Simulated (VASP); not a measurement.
# RbVF3 (Pm-3m) in VASP: a series of runs

The runs below take RbVF3 through single point, with PBEsol+U.

Everything below comes from runs of VASP 6.6.1. Logs are shortened: lines on timing, memory, paths and dates and some standing lists are left out, and cuts for length are marked.

### 1 The cell of the first run

It takes space group Pm-3m (No. 221, cubic). The conventional cell has a = 4.182 Å, b = 4.182 Å, c = 4.182 Å, α = 90.00°, β = 90.00°, γ = 90.00°. Within 3.9 Å of Rb (site symmetry m-3m) lie 12 F at 2.96 Å and 8 V at 3.62 Å. V (site symmetry m-3m) has 6 F at 2.09 Å within 2.8 Å. Within 2.8 Å of F (site symmetry 4/mmm) lie 2 V at 2.09 Å.

### 2 Single point, PBEsol+U, collinear spin, ferromagnetic start

File INCAR:

```
SYSTEM = RbVF3
PREC = Accurate
ENCUT = 520
EDIFF = 1E-6
ISMEAR = 0
SIGMA = 0.05
LREAL = .False.
LASPH = .True.
NELM = 150
ALGO = Normal
ISIF = 2
LWAVE = .False.
LCHARG = .False.
ISPIN = 2
MAGMOM = 0 3 0 0 0
LORBIT = 11
LMAXMIX = 4
LDAU = .True.
LDAUTYPE = 1
LDAUL = -1 2 -1
LDAUU = 0 4 0
LDAUJ = 0 0.9 0
LDAUPRINT = 1
GGA = PS
NBANDS = 34
```

File KPOINTS:

```
Automatic mesh
0
Gamma
  5 5 5
  0 0 0
```

File POSCAR:

```
RbVF3
1.0
    4.1819996800      0.0000000000      0.0000000000
    0.0000000000      4.1819996800      0.0000000000
    0.0000000000      0.0000000000      4.1819996800
Rb V F
1 1 3
Direct
    0.0000000000      0.0000000000      0.0000000000
    0.5000000000      0.5000000000      0.5000000000
    0.5000000000      0.5000000000      0.0000000000
    0.0000000000      0.5000000000      0.5000000000
    0.5000000000      0.0000000000      0.5000000000
```

Potentials or basis: VASP PAW PBE potentials, release 64 (Rb_sv, V_sv, F).

Started as:

```bash
> cat potpaw_PBE.64/Rb_sv/POTCAR potpaw_PBE.64/V_sv/POTCAR potpaw_PBE.64/F/POTCAR > POTCAR
> mpirun -np 1 vasp_std > vasp.out
```

OUTCAR:

```text
SYSTEM = RbVF3
   PREC = Accurate
   ENCUT = 520
   EDIFF = 1E-6
   ISMEAR = 0
   LREAL = .False.
   LASPH = .True.
   NELM = 150
   ISIF = 2
   ISPIN = 2
   LORBIT = 11
   GGA = PS

 ion  position               nearest neighbor table
   1  0.000  0.000  0.000-   3 2.96   4 2.96   5 2.96   4 2.96   5 2.96   3 2.96   4 2.96   4 2.96
                             3 2.96   5 2.96   5 2.96   3 2.96   2 3.62   2 3.62   2 3.62   2 3.62
   2  0.500  0.500  0.500-   3 2.09   4 2.09   5 2.09   3 2.09   5 2.09   4 2.09   1 3.62   1 3.62
                             1 3.62   1 3.62   1 3.62   1 3.62   1 3.62   1 3.62
   3  0.500  0.500  0.000-   2 2.09   2 2.09   1 2.96   1 2.96   1 2.96   1 2.96
   4  0.000  0.500  0.500-   2 2.09   2 2.09   1 2.96   1 2.96   1 2.96   1 2.96
   5  0.500  0.000  0.500-   2 2.09   2 2.09   1 2.96   1 2.96   1 2.96   1 2.96

  LATTYP: Found a simple cubic cell.
 ALAT       =     4.1819996800

  Lattice vectors:

 A1 = (   4.1819996800,   0.0000000000,   0.0000000000)
 A2 = (   0.0000000000,   4.1819996800,   0.0000000000)
 A3 = (   0.0000000000,   0.0000000000,   4.1819996800)

Analysis of symmetry for initial positions (statically):
=====================================================================
 Subroutine PRICEL returns:
 Original cell was already a primitive cell.

 Routine SETGRP: Setting up the symmetry group for a
 simple cubic supercell.

 Subroutine GETGRP returns: Found 48 space group operations
 (whereof 48 operations were pure point group operations)
 out of a pool of 48 trial point group operations.

The static configuration has the point symmetry O_h .

Analysis of symmetry for dynamics (positions and initial velocities):
=====================================================================
 Subroutine PRICEL returns:
 Original cell was already a primitive cell.

 Routine SETGRP: Setting up the symmetry group for a
 simple cubic supercell.

 Subroutine GETGRP returns: Found 48 space group operations
 (whereof 48 operations were pure point group operations)
 out of a pool of 48 trial point group operations.

The dynamic configuration has the point symmetry O_h .

Analysis of structural, dynamic, and magnetic symmetry:
=====================================================================
 Subroutine PRICEL returns:
 Original cell was already a primitive cell.

[... 171 lines left out ...]
  o =  0.9139  v =  0.0000 -0.9279 -0.0000  0.3728  0.0000  0.0000  0.0000  0.0000  0.0000  0.0000      0.0000  0.0000  0.0000  0.0000  0.0000  0.0000  0.0000  0.0000  0.0000  0.0000
  o =  0.9139  v =  0.0000 -0.3728  0.0000 -0.9279 -0.0000  0.0000  0.0000  0.0000  0.0000  0.0000      0.0000  0.0000  0.0000  0.0000  0.0000  0.0000  0.0000  0.0000  0.0000  0.0000

 number of electron      42.9999988 magnetization       2.9999951

 Free energy of the ion-electron system (eV)
  ---------------------------------------------------
  ext. energy  EPLUGINS =         0.00000000
  ---------------------------------------------------
  free energy    TOTEN  =       -28.79971258 eV

  energy without entropy =      -28.79971258  energy(sigma->0) =      -28.79971258

 E-fermi :   3.5281     XC(G=0): -10.0707

 val. band max:        3.1958085941   @ k =   0.4000   0.4000   0.4000
 cond. band min:       5.6252041196   @ k =   0.0000   0.0000   0.0000
 fundamental gap:      2.4293955255
 Fermi energy:         3.5280539950

 spin component 1

 k-point     1 :       0.0000    0.0000    0.0000
  band No.  band energies     occupation
      1     -60.4730      1.00000
      2     -34.5102      1.00000
      3     -34.5101      1.00000
      4     -34.5100      1.00000
      5     -23.3710      1.00000
      6     -20.8368      1.00000
[... 349 lines left out ...]
     32      13.1367      0.00000
     33      14.1722      0.00000
 Fermi energy:         3.5280539950

 spin component 2

 k-point     1 :       0.0000    0.0000    0.0000
  band No.  band energies     occupation
      1     -57.8305      1.00000
      2     -31.8984      1.00000
      3     -31.8984      1.00000
      4     -31.8984      1.00000
      5     -23.3672      1.00000
      6     -20.7727      1.00000
[... 349 lines left out ...]
     32      14.1137      0.00000
     33      14.4302      0.00000
 [bands above 33 left out]

------------------------ aborting loop because EDIFF is reached ----------------------------------------

  FORCE on cell =-STRESS in cart. coord.  units (eV):
  Direction    XX          YY          ZZ          XY          YZ          ZX
  --------------------------------------------------------------------------------------
  -------------------------------------------------------------------------------------
  Total        0.3194668      0.3194668      0.3194668      0.0000000      0.0000000     -0.0000000
  in kB        6.9981672      6.9981672      6.9981672      0.0000000      0.0000000     -0.0000000
  external PRESSURE =       6.9981672 kB  Pullay stress =       0.0000000 kB

 VOLUME and BASIS-vectors are now :
 -----------------------------------------------------------------------------
  energy-cutoff  :      520.00
  volume of cell :       73.14
      direct lattice vectors                 reciprocal lattice vectors
     4.181999680  0.000000000  0.000000000     0.239120057  0.000000000  0.000000000
     0.000000000  4.181999680  0.000000000     0.000000000  0.239120057  0.000000000
     0.000000000  0.000000000  4.181999680     0.000000000  0.000000000  0.239120057

 POSITION                                       TOTAL-FORCE (eV/Angst)
 -----------------------------------------------------------------------------------
      0.00000      0.00000      0.00000         0.000000      0.000000      0.000000
      2.09100      2.09100      2.09100         0.000000      0.000000      0.000000
      2.09100      2.09100      0.00000         0.000000      0.000000      0.000000
      0.00000      2.09100      2.09100         0.000000      0.000000      0.000000
      2.09100      0.00000      2.09100         0.000000      0.000000      0.000000
 -----------------------------------------------------------------------------------
    total drift:                                0.000000     -0.000000     -0.000000

  FREE ENERGIE OF THE ION-ELECTRON SYSTEM (eV)
  ---------------------------------------------------
  free  energy   TOTEN  =       -28.7997125770 eV

  energy  without entropy=      -28.7997125770  energy(sigma->0) =      -28.79971258

 total charge

# of ion       s       p       d       tot
------------------------------------------
    1        1.936   5.359   0.026   7.321
    2        2.132   6.114   3.109  11.356
    3        1.727   4.371   0.000   6.098
    4        1.727   4.371   0.000   6.098
    5        1.727   4.371   0.000   6.098
--------------------------------------------------
tot          9.250  24.586   3.135  36.971

 magnetization (x)

# of ion       s       p       d       tot
------------------------------------------
    1       -0.000   0.000   0.001   0.001
    2        0.012   0.012   2.689   2.713
    3       -0.001   0.018   0.000   0.017
    4       -0.001   0.018   0.000   0.017
    5       -0.001   0.018   0.000   0.017
--------------------------------------------------
tot          0.010   0.067   2.690   2.767
```

OSZICAR:

```text
N       E                     dE             d eps       ncg     rms          rms(c)
DAV:   1     0.423175933249E+03    0.42318E+03   -0.24515E+04  1368   0.130E+03
DAV:   2    -0.611857814868E+01   -0.42929E+03   -0.41364E+03  1560   0.371E+02
DAV:   3    -0.283182315985E+02   -0.22200E+02   -0.21990E+02  1624   0.904E+01
DAV:   4    -0.287595723392E+02   -0.44134E+00   -0.44027E+00  1874   0.114E+01
DAV:   5    -0.287673073935E+02   -0.77351E-02   -0.77328E-02  1614   0.111E+00    0.157E+01
DAV:   6    -0.282006606292E+02    0.56665E+00   -0.11158E+01  1516   0.261E+01    0.839E+00
DAV:   7    -0.286588098547E+02   -0.45815E+00   -0.11643E+00  1458   0.844E+00    0.579E+00
DAV:   8    -0.287495361428E+02   -0.90726E-01   -0.17947E-01  1604   0.293E+00    0.291E+00
DAV:   9    -0.287910105571E+02   -0.41474E-01   -0.29667E-02  1616   0.136E+00    0.766E-01
DAV:  10    -0.287994040587E+02   -0.83935E-02   -0.71336E-03  1630   0.580E-01    0.205E-01
DAV:  11    -0.287994352085E+02   -0.31150E-04   -0.92114E-04  1658   0.184E-01    0.929E-02
DAV:  12    -0.287996602571E+02   -0.22505E-03   -0.24864E-04  1608   0.111E-01    0.429E-02
DAV:  13    -0.287997066322E+02   -0.46375E-04   -0.23509E-05  1618   0.329E-02    0.241E-02
DAV:  14    -0.287997112814E+02   -0.46492E-05   -0.75361E-06  1446   0.163E-02    0.972E-03
DAV:  15    -0.287997123039E+02   -0.10225E-05   -0.13625E-06  1258   0.859E-03    0.311E-03
DAV:  16    -0.287997125770E+02   -0.27315E-06   -0.20454E-07  1052   0.287E-03
   1 F= -.28799713E+02 E0= -.28799713E+02  d E =-.133543E-21  mag=     3.0000
```

It took 23 s on 1 thread of Intel Xeon 6975P-C (Granite Rapids), shared host; peak memory 0.22 GiB.

What came out:

```yaml
Free_energy: -28.7997 eV
Pressure: 0.7 GPa
Band_gap_on_the_k_mesh: 2.43 eV (least direct gap 3.52 eV)
Net_moment: 3.00 μB per cell
Site_moments: Rb +0.00; V +2.71; F +0.02 μB
Valence_electrons_inside_the_program's_atomic_spheres: Rb 7.32; V 11.36; F 6.10
```

Levels at points of the mesh, in eV from the valence-band top:
Spin up:
```tsv
k point	band 21	band 22	band 23	band 24	band 25	band 26
(0.00, 0.00, 0.00)	-1.09	-1.09	-1.09	2.43	3.51	3.51
```
Spin down:
| k point | band 16 | band 17 | band 18 | band 19 | band 20 | band 21 | band 22 | band 23 | band 24 | band 25 |
| --- | --- | --- | --- | --- | --- | --- | --- | --- | --- | --- |
| (0.00, 0.00, 0.00) | -4.95 | -4.95 | -4.66 | -4.66 | -4.66 | 2.84 | 4.19 | 4.19 | 4.39 | 4.39 |

Eigenvalues of the final occupation matrices:
```
    site  spin  trace               eigenvalues
site 2 d     1   2.92  0.09 0.09 0.91 0.91 0.91
site 2 d     2   0.22  0.02 0.02 0.02 0.08 0.08
```

Caveat: the PAW data sets were made with another functional, which shifts forces and pressure a little; an odd mesh through Γ misses points on the zone boundary, where band edges can lie.

### 3 Single point, PBEsol+U, collinear spin, ferromagnetic start

File INCAR:

```
SYSTEM = RbVF3
PREC = Accurate
ENCUT = 520
EDIFF = 1E-6
ISMEAR = 0
SIGMA = 0.05
LREAL = .FALSE.
LASPH = .TRUE.
NELM = 150
ALGO = Normal
ISIF = 2
LWAVE = .FALSE.
LCHARG = .FALSE.
ISPIN = 2
MAGMOM = 0 2.46 0.03 0.03 0.03
LORBIT = 11
LMAXMIX = 4
LDAU = .TRUE.
LDAUTYPE = 1
LDAUL = -1 2 -1
LDAUU = 0 4 0
LDAUJ = 0 0.9 0
LDAUPRINT = 1
GGA = PS
NBANDS = 34
```

File KPOINTS:

```
Automatic mesh
0
G
  5 5 5
  0 0 0
```

POSCAR is that of step 2.

Potentials or basis: VASP PAW PBE potentials, release 64 (Rb_sv, V_sv, F).

Started as:

```bash
> cat potpaw_PBE.64/Rb_sv/POTCAR potpaw_PBE.64/V_sv/POTCAR potpaw_PBE.64/F/POTCAR > POTCAR
> mpirun -np 1 vasp_std > vasp.out
```

OUTCAR:

```text
SYSTEM = RbVF3
   PREC = Accurate
   ENCUT = 520
   EDIFF = 1E-6
   ISMEAR = 0
   LREAL = .FALSE.
   LASPH = .TRUE.
   NELM = 150
   ISIF = 2
   ISPIN = 2
   LORBIT = 11
   GGA = PS

 ion  position               nearest neighbor table
   1  0.000  0.000  0.000-   3 2.96   4 2.96   5 2.96   4 2.96   5 2.96   3 2.96   4 2.96   4 2.96
                             3 2.96   5 2.96   5 2.96   3 2.96   2 3.62   2 3.62   2 3.62   2 3.62
   2  0.500  0.500  0.500-   3 2.09   4 2.09   5 2.09   3 2.09   5 2.09   4 2.09   1 3.62   1 3.62
                             1 3.62   1 3.62   1 3.62   1 3.62   1 3.62   1 3.62
   3  0.500  0.500  0.000-   2 2.09   2 2.09   1 2.96   1 2.96   1 2.96   1 2.96
[... 980 lines left out ...]

 POSITION                                       TOTAL-FORCE (eV/Angst)
 -----------------------------------------------------------------------------------
      0.00000      0.00000      0.00000         0.000000      0.000000      0.000000
      2.09100      2.09100      2.09100         0.000000      0.000000      0.000000
      2.09100      2.09100      0.00000         0.000000      0.000000      0.000000
      0.00000      2.09100      2.09100         0.000000      0.000000      0.000000
      2.09100      0.00000      2.09100         0.000000      0.000000      0.000000
 -----------------------------------------------------------------------------------
    total drift:                                0.000000     -0.000000     -0.000000

  FREE ENERGIE OF THE ION-ELECTRON SYSTEM (eV)
  ---------------------------------------------------
  free  energy   TOTEN  =       -28.7997125740 eV

  energy  without entropy=      -28.7997125740  energy(sigma->0) =      -28.79971257

 total charge

# of ion       s       p       d       tot
------------------------------------------
    1        1.936   5.359   0.026   7.321
    2        2.132   6.114   3.109  11.356
    3        1.727   4.371   0.000   6.098
    4        1.727   4.371   0.000   6.098
    5        1.727   4.371   0.000   6.098
--------------------------------------------------
tot          9.250  24.586   3.135  36.971

 magnetization (x)

# of ion       s       p       d       tot
------------------------------------------
    1       -0.000   0.000   0.001   0.001
    2        0.012   0.012   2.689   2.713
    3       -0.001   0.018   0.000   0.017
    4       -0.001   0.018   0.000   0.017
    5       -0.001   0.018   0.000   0.017
--------------------------------------------------
tot          0.010   0.067   2.690   2.767
```

OSZICAR:

```text
N       E                     dE             d eps       ncg     rms          rms(c)
DAV:   1     0.422888793376E+03    0.42289E+03   -0.24208E+04  1368   0.128E+03
DAV:   2    -0.622510626259E+01   -0.42911E+03   -0.41365E+03  1568   0.371E+02
DAV:   3    -0.282964860690E+02   -0.22071E+02   -0.21848E+02  1624   0.901E+01
DAV:   4    -0.287369567593E+02   -0.44047E+00   -0.43937E+00  1898   0.113E+01
DAV:   5    -0.287447127873E+02   -0.77560E-02   -0.77545E-02  1624   0.110E+00    0.154E+01
DAV:   6    -0.283160553475E+02    0.42866E+00   -0.12054E+01  1528   0.269E+01    0.828E+00
DAV:   7    -0.286636185838E+02   -0.34756E+00   -0.12677E+00  1448   0.915E+00    0.580E+00
DAV:   8    -0.287491227746E+02   -0.85504E-01   -0.20713E-01  1602   0.306E+00    0.291E+00
DAV:   9    -0.287897417667E+02   -0.40619E-01   -0.32258E-02  1618   0.140E+00    0.765E-01
DAV:  10    -0.287993548781E+02   -0.96131E-02   -0.87782E-03  1590   0.654E-01    0.207E-01
DAV:  11    -0.287994287627E+02   -0.73885E-04   -0.11200E-03  1610   0.207E-01    0.952E-02
DAV:  12    -0.287996663300E+02   -0.23757E-03   -0.25038E-04  1606   0.112E-01    0.425E-02
DAV:  13    -0.287997047462E+02   -0.38416E-04   -0.26064E-05  1614   0.342E-02    0.260E-02
DAV:  14    -0.287997111171E+02   -0.63709E-05   -0.77669E-06  1482   0.160E-02    0.949E-03
DAV:  15    -0.287997123265E+02   -0.12093E-05   -0.15082E-06  1252   0.918E-03    0.314E-03
DAV:  16    -0.287997125740E+02   -0.24750E-06   -0.23758E-07  1078   0.313E-03
   1 F= -.28799713E+02 E0= -.28799713E+02  d E =-.131541E-21  mag=     3.0000
```

stdout:

```text
POSCAR found type information on POSCAR RbV F
 POSCAR found :  3 types and       5 ions
 scaLAPACK will be used
 -----------------------------------------------------------------------------
|                                                                             |
|                                                                             |
|     You enforced a specific xc type in the INCAR file but a different       |
|     I HOPE YOU KNOW WHAT YOU ARE DOING!                                     |
|                                                                             |
 -----------------------------------------------------------------------------

 LDA part: xc-table for (Slater+PW92), standard interpolation
 POSCAR, INCAR and KPOINTS ok, starting setup
 FFT: planning ... GRIDC
 FFT: planning ... GRID_SOFT
 FFT: planning ... GRID
 WAVECAR not read
 entering main loop
```

Run time: 22 s. Hardware: 1 thread of Intel Xeon 6975P-C (Granite Rapids), shared host; peak memory 0.21 GiB.

What came out:

```yaml
Free_energy: -28.7997 eV
Pressure: 0.7 GPa
Band_gap_on_the_k_mesh: 2.43 eV (least direct gap 3.52 eV)
Net_moment: 3.00 μB per cell
Site_moments: Rb +0.00; V +2.71; F +0.02 μB
Valence_electrons_inside_the_program's_atomic_spheres: Rb 7.32; V 11.36; F 6.10
```

Eigenvalues of the final occupation matrices:
| site | spin | trace | eigenvalues |
| --- | --- | --- | --- |
| site 2 d | 1 | 2.92 | 0.09 0.09 0.91 0.91 0.91 |
| site 2 d | 2 | 0.22 | 0.02 0.02 0.02 0.08 0.08 |

Caveat: the PAW data sets were made with another functional, which shifts forces and pressure a little; an odd mesh through Γ misses points on the zone boundary, where band edges can lie.
